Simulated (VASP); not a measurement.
# ReB2 (P6_3/mmc) in VASP: a series of runs

Runs on ReB2. Level: r2SCAN. Tasks: relaxation of shape and atoms at fixed volume, single point.

Program: VASP 6.6.1. These are calculated values, not measurements. Logs are shortened: lines on timing, memory, paths and dates and some standing lists are left out, and cuts for length are marked.

**1. The cell of the first run**

It takes space group P6_3/mmc (No. 194, hexagonal). The conventional cell has a = 2.931 Å, b = 2.931 Å, c = 7.537 Å, α = 90.00°, β = 90.00°, γ = 120.00°. Re (site symmetry -6m2) has 8 B at 2.25 to 2.28 Å and 6 Re at 2.93 Å within 3.0 Å. B (site symmetry 3m) has 3 B at 1.84 Å and 4 Re at 2.25 to 2.28 Å within 2.4 Å.

**2. Relaxation of shape and atoms at fixed volume, r2SCAN (9.34 Å³/atom)**

POSCAR reads:

```
ReB2
1.0
    2.9308429388      0.0000000000      0.0000000000
   -1.4654214694      2.5381844395      0.0000000000
    0.0000000000      0.0000000000      7.5370733001
Re B
2 4
Direct
    0.3333333333      0.6666666667      0.2500000000
    0.6666666667      0.3333333333      0.7500000000
    0.3333333333      0.6666666667      0.5479553835
    0.6666666667      0.3333333333      0.0479553835
    0.3333333333      0.6666666667      0.9520446165
    0.6666666667      0.3333333333      0.4520446165
```

INCAR.step1 reads:

```
SYSTEM = ReB2
ALGO = Normal
EDIFF = 1E-4
ENCUT = 600
GGA = PE
ISMEAR = 0
LASPH = .True.
LCHARG = .False.
LREAL = .False.
LWAVE = .True.
NELM = 100
PREC = Accurate
SIGMA = 0.1
```

INCAR.step2 reads:

```
SYSTEM = ReB2
ALGO = Normal
EDIFF = 1E-6
EDIFFG = -0.01
ENCUT = 600
IBRION = 2
ISIF = 4
ISMEAR = 0
ISTART = 1
LASPH = .True.
LCHARG = .False.
LMIXTAU = .True.
LREAL = .False.
LWAVE = .False.
METAGGA = R2SCAN
NELM = 100
NSW = 50
PREC = Accurate
SIGMA = 0.1
```

KPOINTS reads:

```
k-points
0
Gamma
  15 15 6
  0 0 0
```

Potentials or basis: VASP PAW PBE potentials, release 64 (Re, B).

Started as:

```sh
$ cat potpaw_PBE.64/Re/POTCAR potpaw_PBE.64/B/POTCAR > POTCAR
$ cp INCAR.step1 INCAR
$ mpirun -np 1 vasp_std > vasp.out
$ cp INCAR.step2 INCAR
$ mpirun -np 1 vasp_std > vasp.out
```

OUTCAR:

```text
SYSTEM = ReB2
   EDIFF = 1E-6
   EDIFFG = -0.01
   ENCUT = 600
   IBRION = 2
   ISIF = 4
   ISMEAR = 0
   ISTART = 1
   LASPH = .True.
   LREAL = .False.
   METAGGA = R2SCAN
   NELM = 100
   NSW = 50
   PREC = Accurate

 ion  position               nearest neighbor table
   1  0.333  0.667  0.250-   3 2.25   5 2.25   4 2.28   6 2.28   4 2.28   6 2.28   4 2.28   6 2.28

   2  0.667  0.333  0.750-   4 2.25   6 2.25   3 2.28   5 2.28   3 2.28   5 2.28   5 2.28   3 2.28

   3  0.333  0.667  0.548-   6 1.84   6 1.84   6 1.84   1 2.25   2 2.28   2 2.28   2 2.28
   4  0.667  0.333  0.048-   5 1.84   5 1.84   5 1.84   2 2.25   1 2.28   1 2.28   1 2.28
   5  0.333  0.667  0.952-   4 1.84   4 1.84   4 1.84   1 2.25   2 2.28   2 2.28   2 2.28
   6  0.667  0.333  0.452-   3 1.84   3 1.84   3 1.84   2 2.25   1 2.28   1 2.28   1 2.28

  LATTYP: Found a hexagonal cell.
 ALAT       =     2.9308429388
 C/A-ratio  =     2.5716401245

  Lattice vectors:

 A1 = (   2.9308429388,   0.0000000000,   0.0000000000)
 A2 = (  -1.4654214694,   2.5381844395,   0.0000000000)
 A3 = (   0.0000000000,   0.0000000000,   7.5370733001)

Analysis of symmetry for initial positions (statically):
=====================================================================
 Subroutine PRICEL returns:
 Original cell was already a primitive cell.

 Routine SETGRP: Setting up the symmetry group for a
 hexagonal supercell.

 Subroutine GETGRP returns: Found 24 space group operations
 (whereof 12 operations were pure point group operations)
 out of a pool of 24 trial point group operations.

The static configuration has the point symmetry D_3d.
 The point group associated with its full space group is D_6h.

Analysis of symmetry for dynamics (positions and initial velocities):
=====================================================================
 Subroutine PRICEL returns:
 Original cell was already a primitive cell.

 Routine SETGRP: Setting up the symmetry group for a
 hexagonal supercell.

 Subroutine GETGRP returns: Found 24 space group operations
 (whereof 12 operations were pure point group operations)
 out of a pool of 24 trial point group operations.

The dynamic configuration has the point symmetry D_3d.
 The point group associated with its full space group is D_6h.

 Subroutine INISYM returns: Found 24 space group operations
 (whereof 12 operations are pure point group operations),
 and found     1 'primitive' translations

----------------------------------------------------------------------------------------

                                     Primitive cell
[... 112 lines left out ...]
   EMIN   =  10.00;   EMAX   =-10.00  energy-range for DOS
   EFERMI =   0.00;   METHOD = LEGACY
   ISMEAR =     0;   SIGMA  =   0.10  broadening in eV -4-tet -1-fermi 0-gaus
   EFERMI_NEDOS =   21; number of points for ismear=-14 and -15
   IALGO  =     38    algorithm
   IMIX   =      4    mixing-type and parameters
     AMIX     =   0.40;   BMIX     =  1.00
     AMIX_MAG =   1.60;   BMIX_MAG =  1.00
  volume/ion in A,a.u.               =       9.34        63.06
  Fermi-wavevector in a.u.,A,eV,Ry     =   1.267145  2.394558 21.846297  1.605658
  Thomas-Fermi vector in A             =   2.400309
   LORBIT       =      0    0 simple, 1 ext, 2 COOP (PROOUT), +10 PAW based schemes
   METAGGA = R2SCAN    functional components
   LHFCALC =     F    Hartree Fock is set to
   AEXX    =    0.0000 exact exchange contribution
   IVDW    =     0    specifies the selected vdW correction
   LEPSILON=     F    determine dielectric tensor
   LRPA    =     F    only Hartree local field effects (RPA)
 conjugate gradient relaxation of ions
 non-spin polarized calculation
 Gauss-broadening in eV      SIGMA  =   0.10
  energy-cutoff  :      600.00
  volume of cell :       56.07
 maximum number of plane-waves:      1888
 NGX is ok and might be reduce to    24
   NGX = 11   NGY = 11   NGZ = 31

--------------------------------------- Ionic step        1  -------------------------------------------

 number of electron      26.0000001 magnetization

 Free energy of the ion-electron system (eV)
  ---------------------------------------------------
  ext. energy  EPLUGINS =         0.00000000
  ---------------------------------------------------
  free energy    TOTEN  =      -136.89528392 eV

  energy without entropy =     -136.88915828  energy(sigma->0) =     -136.89222110

------------------------ aborting loop because EDIFF is reached ----------------------------------------

  FORCE on cell =-STRESS in cart. coord.  units (eV):
  Direction    XX          YY          ZZ          XY          YZ          ZX
  --------------------------------------------------------------------------------------
  -------------------------------------------------------------------------------------
  Total       -2.7130707     -2.7130707     -3.6682568      0.0000000     -0.0000000     -0.0000000
  in kB      -77.5270463    -77.5270463   -104.8218569      0.0000000     -0.0000000     -0.0000000
  external PRESSURE =     -86.6253165 kB  Pullay stress =       0.0000000 kB
[... 107 lines left out ...]
--------------------------------------- Ionic step        4  -------------------------------------------

 number of electron      26.0000001 magnetization

 Free energy of the ion-electron system (eV)
  ---------------------------------------------------
  ext. energy  EPLUGINS =         0.00000000
  ---------------------------------------------------
  free energy    TOTEN  =      -136.89640089 eV

  energy without entropy =     -136.89017929  energy(sigma->0) =     -136.89329009

 E-fermi :   7.6121     XC(G=0): -14.0177

 val. band max:        7.6033201123   @ k =   0.0667   0.0667   0.0000
 cond. band min:       7.6162173091   @ k =   0.3333   0.2000   0.3333
 fundamental gap:      0.0128971968
 Fermi energy:         7.6120576470

 k-point     1 :       0.0000    0.0000    0.0000
  band No.  band energies     occupation
      1      -7.1562      2.00000
      2      -4.9463      2.00000
      3      -2.6396      2.00000
      4       0.5826      2.00000
      5       4.0038      2.00000
      6       4.0227      2.00000
[... 457 lines left out ...]
      4      -1.1008      2.00000
      5       1.1509      2.00000
      6       1.2473      2.00000
[... 9 lines left out ...]
     16      11.5167      0.00000
     17      11.8579      0.00000

 [... further k-points ...]

------------------------ aborting loop because EDIFF is reached ----------------------------------------

  FORCE on cell =-STRESS in cart. coord.  units (eV):
  Direction    XX          YY          ZZ          XY          YZ          ZX
  --------------------------------------------------------------------------------------
  -------------------------------------------------------------------------------------
  Total       -2.9314196     -2.9314196     -2.9427580      0.0000000      0.0000000      0.0000000
  in kB      -83.7664487    -83.7664487    -84.0904478      0.0000000      0.0000000      0.0000000
  external PRESSURE =     -83.8744484 kB  Pullay stress =       0.0000000 kB
[... 21 lines left out ...]
  FREE ENERGIE OF THE ION-ELECTRON SYSTEM (eV)
  ---------------------------------------------------
  free  energy   TOTEN  =      -136.8964008925 eV

  energy  without entropy=     -136.8901792929  energy(sigma->0) =     -136.89329009

 reached required accuracy - stopping structural energy minimisation
```

OUTCAR.step1:

```text
SYSTEM = ReB2
   EDIFF = 1E-4
   ENCUT = 600
   GGA = PE
   ISMEAR = 0
   LASPH = .True.
   LREAL = .False.
   NELM = 100
[... 720 lines left out ...]
      1.46542      0.84606      0.36144         0.000000      0.000000     -0.073275
     -0.00000      1.69212      7.17563         0.000000     -0.000000      0.073275
      1.46542      0.84606      3.40709        -0.000000      0.000000      0.073275
 -----------------------------------------------------------------------------------
    total drift:                               -0.000000      0.000000     -0.000000

  FREE ENERGIE OF THE ION-ELECTRON SYSTEM (eV)
  ---------------------------------------------------
  free  energy   TOTEN  =       -54.1797496692 eV

  energy  without entropy=      -54.1733707155  energy(sigma->0) =      -54.17656019
```

Run time: 21 min. Hardware: 1 thread of Intel Xeon Platinum 8259CL at 2.50GHz (Skylake/Cascade Lake), shared host; peak memory 0.29 GiB.

What came out:

* Free energy: -136.8964 eV
* Energy gained by relaxing: 0.2 meV/atom
* Ionic steps: 4
* Pressure after relaxing: -8.4 GPa
* Largest force after relaxing: 0.010 eV/Å
* Band gap on the k mesh: zero (bands 13 and 14 overlap by 2.96 eV)

Forces in eV/Å, atoms in the order of the input:
```
Re   0.000  0.000  0.000
Re   0.000  0.000  0.000
B    0.000  0.000  0.010
B    0.000  0.000  0.010
B    0.000  0.000 -0.010
B    0.000  0.000 -0.010
```

The path:
| step | energy change (eV) | largest force (eV/Å) | pressure (GPa) | volume (Å³) |
| --- | --- | --- | --- | --- |
| 1 | 0.0000 | 0.0159 | -8.66 | 56.07 |
| 2 | 0.0006 | 0.0435 | -8.01 | 56.07 |
| 3 | -0.0011 | 0.0100 | -8.39 | 56.07 |
| 4 | -0.0011 | 0.0099 | -8.39 | 56.07 |

Final structure:
```
CELL_PARAMETERS angstrom
2.93416 0.00000 0.00000
-1.46708 2.54106 0.00000
0.00000 0.00000 7.52004
ATOMIC_POSITIONS crystal
Re 0.33333 0.66667 0.25000
Re 0.66667 0.33333 0.75000
B 0.33333 0.66667 0.54791
B 0.66667 0.33333 0.04791
B 0.33333 0.66667 0.95209
B 0.66667 0.33333 0.45209
```

Caveat: the PAW data sets were made with another functional, which shifts forces and pressure a little; spin-orbit coupling is left out, which moves the levels of the heavy elements.

**3. Single point, r2SCAN**

This run uses another cell than the first one, of 9.08 Å³/atom.

POSCAR reads:

```
ReB2
1.0
    2.9000000000      0.0000000000      0.0000000000
   -1.4500000000      2.5114736710      0.0000000000
    0.0000000000      0.0000000000      7.4780000000
Re B
2 4
Direct
    0.3333333333      0.6666666667      0.2500000000
    0.6666666667      0.3333333333      0.7500000000
    0.3333333333      0.6666666667      0.5480000000
    0.6666666667      0.3333333333      0.0480000000
    0.3333333333      0.6666666667      0.9520000000
    0.6666666667      0.3333333333      0.4520000000
```

INCAR.step1 reads:

```
ALGO = Normal
EDIFF = 1E-5
ENCUT = 660
GGA = PE
GGA_COMPAT = False
ISMEAR = 0
LASPH = True
LCHARG = False
LREAL = False
LWAVE = True
NBANDS = 22
NELM = 120
PREC = Accurate
SIGMA = 0.1
```

INCAR.step2 reads:

```
ALGO = Normal
EDIFF = 1E-6
ENCUT = 660
GGA_COMPAT = False
ISIF = 2
ISMEAR = 0
ISTART = 1
LASPH = True
LCHARG = False
LMIXTAU = True
LREAL = False
LWAVE = False
METAGGA = R2SCAN
NBANDS = 22
NELM = 120
PREC = Accurate
SIGMA = 0.1
```

KPOINTS reads:

```
k-points
0
Gamma
  9 9 4
```

Potentials or basis: VASP PAW PBE potentials, release 64 (Re, B).

Started as:

```sh
$ cat potpaw_PBE.64/Re/POTCAR potpaw_PBE.64/B/POTCAR > POTCAR
$ cp INCAR.step1 INCAR
$ mpirun -np 1 vasp_std > vasp.out
$ cp INCAR.step2 INCAR
$ mpirun -np 1 vasp_std > vasp.out
```

Wall time 4.2 min (1 thread of Intel Xeon 8481C, shared host); peak memory 0.22 GiB.

The run converged. Its results:

```
Free energy            : -136.9237 eV
Pressure               : 1.2 GPa
Largest force          : 0.088 eV/Å
Band gap on the k mesh : zero (bands 13 and 14 overlap by 2.94 eV)
```

Forces in eV/Å, atoms in the order of the input:
```
Re   0.000  0.000  0.000
Re   0.000  0.000  0.000
B    0.000  0.000 -0.088
B    0.000  0.000 -0.088
B    0.000  0.000  0.088
B    0.000  0.000  0.088
```

Stress tensor (GPa, compression positive):
```
1.22 0.00 0.00
0.00 1.22 0.00
0.00 0.00 1.12
```

Levels at points of the mesh, in eV from the Fermi level:
```
           k point  band 10  band 11  band 12  band 13  band 14  band 15  band 16  band 17
(0.00, 0.00, 0.00)    -2.43    -2.22    -2.22     0.16     0.16     2.60     2.60     4.26
(0.00, 0.00, 0.50)    -2.77    -1.06    -1.06    -1.06    -1.06     4.04     4.04     4.04
```

Caveat: the PAW data sets were made with another functional, which shifts forces and pressure a little; spin-orbit coupling is left out, which moves the levels of the heavy elements.

The gap in the log of VASP goes by the Fermi energy; the results here count the filled bands.